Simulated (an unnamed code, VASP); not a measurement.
# Cross-check of H3C4 (liquid 1,3,5-triphenylbenzene at 473 K) between VASP and the unnamed code

Wanted: the spread between two codes on one cell, functional and k mesh. Of the first pair: The structure shown is the start of the unnamed-code relaxation below; VASP solves that cell, so the two are compared at the walk's first step.

Method: plane waves, with VASP 6.6.1 beside it; RPBE with D3(BJ), in the unnamed code.

### Step 1. Starting point

The cell holds 126 atoms: 72 C and 54 H. Its edges and angles: a = 11.401 Å, b = 11.401 Å, c = 11.401 Å, α = 90.0°, β = 90.0°, γ = 90.0°. As first built, before any earlier steps moved the atoms or strained the cell (in the runner's words): 3 1,3,5-triphenylbenzene placed at random, at 1.03 g/cm^3; overlaps pushed apart, then 10 ps at 573 K with MMFF94 bonds, angles, torsions, charges and radii (Halgren, J. Comput. Chem. 17, 490 (1996)) in harmonic and 12-6 forms. Snapshot after 20 ps at 473 K and fixed volume.

### Step 2. The unnamed code: relaxation, RPBE with D3(BJ)

The unnamed code runs on its default PAW (the set named soft_2) files.

The two programs are compared at the cell with which this relaxation starts, whose forces are those of its first step.

The input, input.yaml:

```yaml
crystal:
  lattice:
    - [11.40104, 0.0, 0.0]
    - [0.0, 11.40104, 0.0]
    - [0.0, 0.0, 11.40104]
  atoms:
    - { symbol: C, position: [0.94218, 0.3243, 0.18666] }
    - { symbol: C, position: [0.93082, 0.28107, 0.07594] }
    - { symbol: C, position: [0.95306, 0.34381, 0.98017] }
    - { symbol: C, position: [0.98294, 0.46042, 0.98383] }
    - { symbol: C, position: [0.00706, 0.50601, 0.09745] }
    - { symbol: C, position: [0.98268, 0.44352, 0.2] }
    - { symbol: C, position: [0.01376, 0.49063, 0.314] }
    - { symbol: C, position: [0.94862, 0.48777, 0.4152] }
    - { symbol: C, position: [0.97888, 0.53912, 0.52] }
    - { symbol: C, position: [0.90089, 0.52144, 0.6217] }
    - { symbol: C, position: [0.85472, 0.41283, 0.6425] }
    - { symbol: C, position: [0.77243, 0.40075, 0.7287] }
    - { symbol: C, position: [0.73464, 0.49291, 0.80115] }
    - { symbol: C, position: [0.79281, 0.59842, 0.78314] }
    - { symbol: C, position: [0.87642, 0.61668, 0.69581] }
    - { symbol: C, position: [0.0855, 0.59676, 0.52778] }
    - { symbol: C, position: [0.15538, 0.60462, 0.43246] }
    - { symbol: C, position: [0.243, 0.69103, 0.43333] }
    - { symbol: C, position: [0.26496, 0.76001, 0.33079] }
    - { symbol: C, position: [0.34403, 0.85217, 0.3367] }
    - { symbol: C, position: [0.40764, 0.88148, 0.44168] }
    - { symbol: C, position: [0.38429, 0.82119, 0.53848] }
    - { symbol: C, position: [0.30492, 0.71904, 0.53584] }
    - { symbol: C, position: [0.11632, 0.55466, 0.33048] }
    - { symbol: H, position: [0.93049, 0.27087, 0.26307] }
    - { symbol: H, position: [0.90212, 0.19015, 0.06754] }
    - { symbol: H, position: [0.95648, 0.29519, 0.89971] }
    - { symbol: H, position: [0.00505, 0.51033, 0.909] }
    - { symbol: H, position: [0.04892, 0.59487, 0.09777] }
    - { symbol: H, position: [0.86385, 0.44924, 0.40559] }
[... 90 atom lines left out ...]
    - { symbol: H, position: [0.33991, 0.28466, 0.50959] }
    - { symbol: H, position: [0.15089, 0.25832, 0.60227] }
    - { symbol: H, position: [0.97769, 0.16567, 0.48722] }
    - { symbol: H, position: [0.01254, 0.1063, 0.30034] }
    - { symbol: H, position: [0.20082, 0.13612, 0.18727] }
    - { symbol: H, position: [0.40341, 0.4202, 0.38446] }
kpoints:
  mp_grid: { grid: [1, 1, 1] }
hamiltonian:
  xc: rpbe
  dispersion: d3bj
scf:
  occupations: { method: fermi_dirac, width: 0.05 }
output:
  forces: true
relax:
  f_tol: 0.03
  max_steps: 200
  cell: {}
```

Command:

```console
dft run input.yaml --threads 4 --pin off --max-ram 8192MiB --backend cpu --events-out ev --progress --plain --runs-dir out
```

Numbers of over 12 decimals in the logs are rounded to 6 here.

Output:

```text
Engine: dft, x86_64-unknown-linux-gnu
Pseudopotentials: kind: paw
Pseudopotential: C, paw, valence charge 4, recommended cutoff 420 eV (normal), C.paw
Pseudopotential: H, paw, valence charge 1, recommended cutoff 420 eV (normal), H.paw
Functional definition: RPBE
  parameter kappa = 0.804
  parameter beta = 0.066725
  exchange = rpbe_x(kappa = kappa, mu = beta*pi^2/3)
  correlation = pbe_c(beta = beta)
Crystal: 126 atoms, lattice volume = 1481.950 Å³
Basis set: ecut = 420 eV, 28887 PW (Γ), exchange–correlation on 160×160×160 points (8 copies of the dense FFT grid, shifted against one another)
Bands: 297, of which v1, the nominal top of the filled ones, is band 171 counted from 1 (170 counted from 0)
Symmetry: 1 space group operations
Space group: P1 (ITA 1), of the structure as read, at distance tolerance 1.1e-4 Å
k-points: 1
Non-local potential: C, projectors of the file, l = 0: 2, l = 1: 2, l = 2: 1
Non-local potential: H, projectors of the file, l = 0: 2, l = 1: 1
PAW form: soft (Blöchl's): semilocal exchange-correlation on the pseudo side does not see the compensation charge
PAW frozen core: C, regenerated for the run's functional, and the local potential with it (the file was generated under x = pbe(κ = 0.804, μ = 0.219515), c = pbe(β = 0.066725))
PAW one-centre angular grid: C, 110 points (default); XC on 64 Gauss nodes
PAW one-centre angular grid: H, 110 points (default); XC on 64 Gauss nodes
Initial density: superposition of atomic densities (neutral atoms: chi_scale 0, normalization atom), corrected by the library's trained network
Initial wavefunctions: pseudopotential atomic-orbital guess
Functional: x = rpbe, c = pbe(β = 0.066725)
SCF iter   1: F=—  HF=-19046.470321 eV  |F-HF|=—  |Δ(HF+E_count)|=         —  Δρ=4.79e-3  dr2=2.88e-1  ethr=1.77e-3  ⟨swp⟩=6.0  Hψ=1364  notcnv=0  defer=65
preconditioner: auto → Resta (q_TF=auto, 2.137 Å⁻¹)  ε∞=2.4  [insulator: Δε(μ)=3.283 eV  Ē_g=14.866 eV  σ=0.050 eV  W_gap=1.00  n_scr=250 (ndim 8)  ℏωp=17.8 eV  f_vac=0.258  D(μ)=0.00/eV (n_scr^D=0)  ε∞_Penn≈2.4]
SCF iter   2: F=—  HF=-19046.464917 eV  |F-HF|=—  |Δ(HF+E_count)|=   5.40e-3  Δρ=2.47e-3  dr2=7.32e-2  ethr=8.42e-5  ⟨swp⟩=2.0  Hψ=513  notcnv=0  defer=116
SCF iter   3: F=—  HF=-19046.472489 eV  |F-HF|=—  |Δ(HF+E_count)|=   7.57e-3  Δρ=9.37e-4  dr2=1.74e-2  ethr=2.14e-5  ⟨swp⟩=2.0  Hψ=292  notcnv=0  defer=116
SCF iter   4: F=—  HF=-19046.468220 eV  |F-HF|=—  |Δ(HF+E_count)|=   4.27e-3  Δρ=2.20e-4  dr2=7.77e-4  ethr=5.07e-6  ⟨swp⟩=2.0  Hψ=327  notcnv=0  defer=116
SCF iter   5: F=—  HF=-19046.467674 eV  |F-HF|=—  |Δ(HF+E_count)|=   5.47e-4  Δρ=9.21e-5  dr2=1.75e-4  ethr=2.27e-7  ⟨swp⟩=2.0  Hψ=336  notcnv=0  defer=116
SCF iter   6: F=—  HF=-19046.467561 eV  |F-HF|=—  |Δ(HF+E_count)|=   1.12e-4  Δρ=2.82e-5  dr2=1.56e-5  ethr=5.11e-8  ⟨swp⟩=2.0  Hψ=336  notcnv=0  defer=116
SCF iter   7: F=—  HF=-19046.467663 eV  |F-HF|=—  |Δ(HF+E_count)|=   1.01e-4  Δρ=1.17e-5  dr2=3.82e-6  ethr=4.57e-9  ⟨swp⟩=2.0  Hψ=450  notcnv=0  defer=121
SCF iter   8: F=—  HF=-19046.467661 eV  |F-HF|=—  |Δ(HF+E_count)|=   1.97e-6  Δρ=3.44e-6  dr2=3.11e-7  ethr=1.12e-9  ⟨swp⟩=2.0  Hψ=327  notcnv=0  defer=121
SCF iter   9: F=-19046.467660 eV  HF=-19046.467660 eV  |F-HF|=9.81e-8  |Δ(HF+E_count)|=   1.45e-7  Δρ=1.89e-6  dr2=8.66e-8  ethr=2.92e-11  ⟨swp⟩=4.0  Hψ=778  notcnv=0
SCF 1 converged in 9 iterations: F = -19046.467660 eV  dr2 = 8.66e-8
  greatest PAW one-centre occupation: 0.706 electrons in one spin orbital (limit 2), on the C atom at site 51 (counted from 0), in its partial waves of l = 0
relax step   1: F+E_penalty+E_count = -19046.46766039 eV  Δ(F+E_penalty+E_count) = +0.000e0 eV  max|allowed force component| = 4.532e0 eV/Å  Δτ_max = 0.0000 Å  P = +3.616 GPa  Ω = 1481.950 Å³  (9 SCF iters, dr2 threshold 1.00e-7 eV, accepted)
Crystal: 126 atoms, lattice volume = 1507.118 Å³
Basis set: ecut = 420 eV, 29407 PW (Γ), exchange–correlation on 160×160×160 points (8 copies of the dense FFT grid, shifted against one another)
Initial density: handed on by an earlier stage of this run
Initial wavefunctions: those handed on with the density
iter 1 solved again at ethr=1.19e-3 eV; its pass at ethr=3.10e-3 eV (dr2=4.08e0 eV) is discarded
SCF iter   1: F=—  HF=-19053.551754 eV  |F-HF|=—  |Δ(HF+E_count)|=         —  Δρ=2.18e-2  dr2=4.12e0  ethr=1.19e-3  ⟨swp⟩=9.0  Hψ=1585  notcnv=0
preconditioner: auto → Resta (q_TF=auto, 2.131 Å⁻¹)  ε∞=2.5  [insulator: Δε(μ)=3.184 eV  Ē_g=14.596 eV  σ=0.050 eV  W_gap=1.00  n_scr=250 (ndim 8)  ℏωp=17.7 eV  f_vac=0.276  D(μ)=0.00/eV (n_scr^D=0)  ε∞_Penn≈2.5]
SCF iter   2: F=—  HF=-19052.675832 eV  |F-HF|=—  |Δ(HF+E_count)|=   8.76e-1  Δρ=9.99e-3  dr2=6.58e-1  ethr=1.19e-3  ⟨swp⟩=3.0  Hψ=497  notcnv=0  defer=121
SCF iter   3: F=—  HF=-19052.601238 eV  |F-HF|=—  |Δ(HF+E_count)|=   7.46e-2  Δρ=2.61e-3  dr2=8.08e-2  ethr=1.93e-4  ⟨swp⟩=2.0  Hψ=325  notcnv=0  defer=121
[...]
- { symbol: C, position: [0.342055, 0.861592, 0.287728] }
    - { symbol: C, position: [0.400301, 0.885447, 0.395028] }
    - { symbol: C, position: [0.367540, 0.825966, 0.503541] }
    - { symbol: C, position: [0.277449, 0.744376, 0.505325] }
    - { symbol: C, position: [0.108071, 0.568359, 0.291738] }
    - { symbol: H, position: [0.948484, 0.264201, 0.270908] }
    - { symbol: H, position: [0.906277, 0.158869, 0.080953] }
    - { symbol: H, position: [0.936156, 0.255557, 0.877135] }
    - { symbol: H, position: [0.00797128, 0.458620, 0.863371] }
    - { symbol: H, position: [0.048406, 0.564220, 0.052615] }
    - { symbol: H, position: [0.858873, 0.419196, 0.391579] }
    - { symbol: H, position: [0.852478, 0.337046, 0.579381] }
    - { symbol: H, position: [0.705303, 0.309914, 0.759562] }
    - { symbol: H, position: [0.624210, 0.482954, 0.895681] }
    - { symbol: H, position: [0.699123, 0.681214, 0.852148] }
    - { symbol: H, position: [0.849312, 0.708091, 0.671894] }
    - { symbol: H, position: [0.049947, 0.669863, 0.585113] }
    - { symbol: H, position: [0.206102, 0.764221, 0.205266] }
    - { symbol: H, position: [0.365052, 0.907018, 0.201937] }
    - { symbol: H, position: [0.470397, 0.949239, 0.395120] }
    - { symbol: H, position: [0.414640, 0.842173, 0.586805] }
    - { symbol: H, position: [0.254196, 0.697494, 0.590186] }
    - { symbol: H, position: [0.172426, 0.576720, 0.211068] }
    - { symbol: C, position: [0.635899, -0.00631287, 0.601797] }
    - { symbol: C, position: [0.735485, 0.954953, 0.515817] }
    - { symbol: C, position: [0.774660, 0.032912, 0.423973] }
    - { symbol: C, position: [0.714705, 0.150389, 0.420398] }
    - { symbol: C, position: [0.615965, 0.189209, 0.507123] }
    - { symbol: C, position: [0.574099, 0.111530, 0.598899] }
    - { symbol: C, position: [0.471837, 0.153415, 0.693110] }
    - { symbol: C, position: [0.454857, 0.273178, 0.731252] }
    - { symbol: C, position: [0.369253, 0.311626, 0.830359] }
    - { symbol: C, position: [0.363618, 0.436473, 0.873810] }
    - { symbol: C, position: [0.367626, 0.531854, 0.789732] }
    - { symbol: C, position: [0.371306, 0.648449, 0.830532] }
    - { symbol: C, position: [0.373478, 0.671723, 0.956075] }
    - { symbol: C, position: [0.370021, 0.577450, 1.040346] }
    - { symbol: C, position: [0.363051, 0.461163, 0.999913] }
    - { symbol: C, position: [0.294329, 0.229718, 0.888452] }
    - { symbol: C, position: [0.302775, 0.111451, 0.846182] }
    - { symbol: C, position: [0.215856, 0.027213, 0.898940] }
    - { symbol: C, position: [0.169206, -0.056720, 0.823668] }
[...]
- { symbol: H, position: [0.608197, 0.933328, 0.674680] }
    - { symbol: H, position: [0.782976, 0.863827, 0.520692] }
    - { symbol: H, position: [0.850989, 0.00235095, 0.355484] }
    - { symbol: H, position: [0.742913, 0.211700, 0.348755] }
    - { symbol: H, position: [0.568845, 0.280125, 0.501253] }
    - { symbol: H, position: [0.514146, 0.336578, 0.688312] }
[...]
- { symbol: C, position: [0.373478, 0.274719, 0.318705] }
    - { symbol: C, position: [0.264802, 0.247781, 0.403707] }
    - { symbol: C, position: [0.238109, 0.308388, 0.516189] }
    - { symbol: C, position: [0.144149, 0.276339, 0.601859] }
    - { symbol: C, position: [0.074776, 0.181665, 0.577679] }
    - { symbol: C, position: [0.098611, 0.121413, 0.465703] }
    - { symbol: C, position: [0.191558, 0.154813, 0.379577] }
    - { symbol: C, position: [0.427210, 0.382967, 0.325790] }
[...]
- { symbol: H, position: [0.666771, 0.244744, 0.943739] }
    - { symbol: H, position: [0.392597, 0.103428, 0.228106] }
    - { symbol: H, position: [0.294069, 0.379325, 0.539059] }
    - { symbol: H, position: [0.127348, 0.323669, 0.688859] }
    - { symbol: H, position: [1.003491, 0.154404, 0.645684] }
    - { symbol: H, position: [0.045289, 0.047381, 0.445770] }
    - { symbol: H, position: [0.207765, 0.106856, 0.293088] }
    - { symbol: H, position: [0.380688, 0.453546, 0.385980] }
```

Wall time 7.1 min (4 threads of Intel Xeon Platinum 8175M at 2.50GHz (Skylake/Cascade Lake), shared host); peak memory 1.7 GiB.

### Step 3. VASP: single point, RPBE with D3(BJ), start cell, pair 1

The same cell, functional, mesh and smearing now go to VASP, with its own data sets.

Lines of VASP's logs that name or quote its potential files are left out.

The input, INCAR:

```
SYSTEM = H3C4
PREC = Accurate
ENCUT = 520
EDIFF = 1E-06
NELM = 120
ISMEAR = -1
SIGMA = 0.05
LREAL = Auto
ALGO = Normal
GGA = RP
IVDW = 12
NBANDS = 272
LORBIT = 11
LWAVE = .FALSE.
LCHARG = .FALSE.
ISIF = 2
LASPH = .TRUE.
GGA_COMPAT = .FALSE.
EFERMI = MIDGAP
NCORE = 4
```

The input, POSCAR:

```
H3C4
1.0
   11.4010400000      0.0000000000      0.0000000000
    0.0000000000     11.4010400000      0.0000000000
    0.0000000000      0.0000000000     11.4010400000
C H
72 54
Direct
    0.9421772049      0.3243037477      0.1866584101
    0.9308185920      0.2810708497      0.0759404405
    0.9530621768      0.3438107401      0.9801737385
    0.9829366444      0.4604229088      0.9838312996
    0.0070607594      0.5060064696      0.0974472504
    0.9826822816      0.4435209419      0.1999992983
    0.0137619024      0.4906306793      0.3139976704
    0.9486239852      0.4877712910      0.4151989643
    0.9788756113      0.5391174840      0.5199964214
    0.9008914976      0.5214436578      0.6216976697
    0.8547202711      0.4128307593      0.6425027892
    0.7724295327      0.4007529138      0.7286966803
    0.7346435062      0.4929111730      0.8011462112
    0.7928136381      0.5984190916      0.7831390820
    0.8764200459      0.6166805835      0.6958137152
    0.0855009718      0.5967613481      0.5277764134
    0.1553805618      0.6046202803      0.4324605475
    0.2430041470      0.6910334496      0.4333288893
    0.2649582845      0.7600096132      0.3307943837
    0.3440300183      0.8521678724      0.3366973539
    0.4076382505      0.8814809877      0.4416790047
    0.3842895034      0.8211882425      0.5384771916
    0.3049195512      0.7190396666      0.5358370815
    0.1163227214      0.5546599258      0.3304786230
    0.6031291882      0.0138320715      0.6458533607
    0.6828587567      0.9749724587      0.5672377257
    0.7178818774      0.0356195575      0.4627034025
    0.6631412573      0.1478198480      0.4612210816
    0.5890164406      0.1966662690      0.5448801162
    0.5499322869      0.1234010231      0.6320914583
[... 90 atom lines left out ...]
    0.3399075874      0.2846582417      0.5095938616
    0.1508897434      0.2583185394      0.6022696175
    0.9776915088      0.1656690969      0.4872187099
    0.0125427154      0.1062973202      0.3003410215
    0.2008237845      0.1361191611      0.1872723892
    0.4034105661      0.4201985082      0.3844561549
```

The input, KPOINTS:

```
Automatic mesh
0
Gamma
1 1 1
0 0 0
```

The projector-augmented-wave data sets are C and H (PBE family, release 64).

Command:

```console
mpirun -np 16 vasp_gam
```

Output:

```text
[banner, memory and clock lines left out]
running   16 mpi-ranks, on    1 nodes
[...]
|                                                                             |
|               ----> ADVICE to this user running VASP <----                  |
|                                                                             |
|     You enforced a specific xc type in the INCAR file but a different       |
|     [... a line on the potential file left out ...]
|     I HOPE YOU KNOW WHAT YOU ARE DOING!                                     |
|                                                                             |

 LDA part: xc-table for (Slater+PW92), standard interpolation
 POSCAR, INCAR and KPOINTS ok, starting setup
[...]
entering main loop
       N       E                     dE             d eps       ncg     rms          rms(c)
DAV:   1     0.233927204646E+04    0.23393E+04   -0.17372E+05   552   0.115E+03
DAV:   2    -0.609557120614E+03   -0.29488E+04   -0.27913E+04   688   0.272E+02
DAV:   3    -0.886393612103E+03   -0.27684E+03   -0.27371E+03   680   0.839E+01
DAV:   4    -0.893724465710E+03   -0.73309E+01   -0.73075E+01   704   0.157E+01
[...]
DAV:  17    -0.815040838337E+03    0.68396E-05   -0.14172E-05   672   0.974E-03    0.349E-03
DAV:  18    -0.815040835265E+03    0.30721E-05   -0.59314E-06   592   0.582E-03    0.200E-03
DAV:  19    -0.815040835122E+03    0.14299E-06   -0.74305E-07   496   0.236E-03
   1 F= -.84185259E+03 E0= -.84185259E+03  d E =-.735899E-13
```

OUTCAR, selected parts (step 3):

```text
  FREE ENERGIE OF THE ION-ELECTRON SYSTEM (eV)
  ---------------------------------------------------
  free  energy   TOTEN  =      -841.8525905609 eV

  energy  without entropy=     -841.8525905609  energy(sigma->0) =     -841.85259056
```

The run ends at a pressure of 3.68 GPa, with forces up to 4.8 eV/Å.

(Continued in part 2 of 2.)

[Lines on the potential files, build, host, timing and source positions are cut from VASP's logs without a mark.]

[Logs are printed without paths, hosts, clocks, repeated set-up lines and the standing remarks that a program may print on its own settings, such as how far it seeks lower states.]

[Hosts, paths, dates, database ids (printed as entryN), source tags and the programs' standing remarks are cut or masked in the printed files.]

[VASP runs that did not converge can be left out without a line of their own.]

[The MMFF94 radii named for the starting cell were scaled by 0.96; in molecules described by MMFF94, hydrogen bound to N, O or S took a small fixed 12-6 site in their place.]
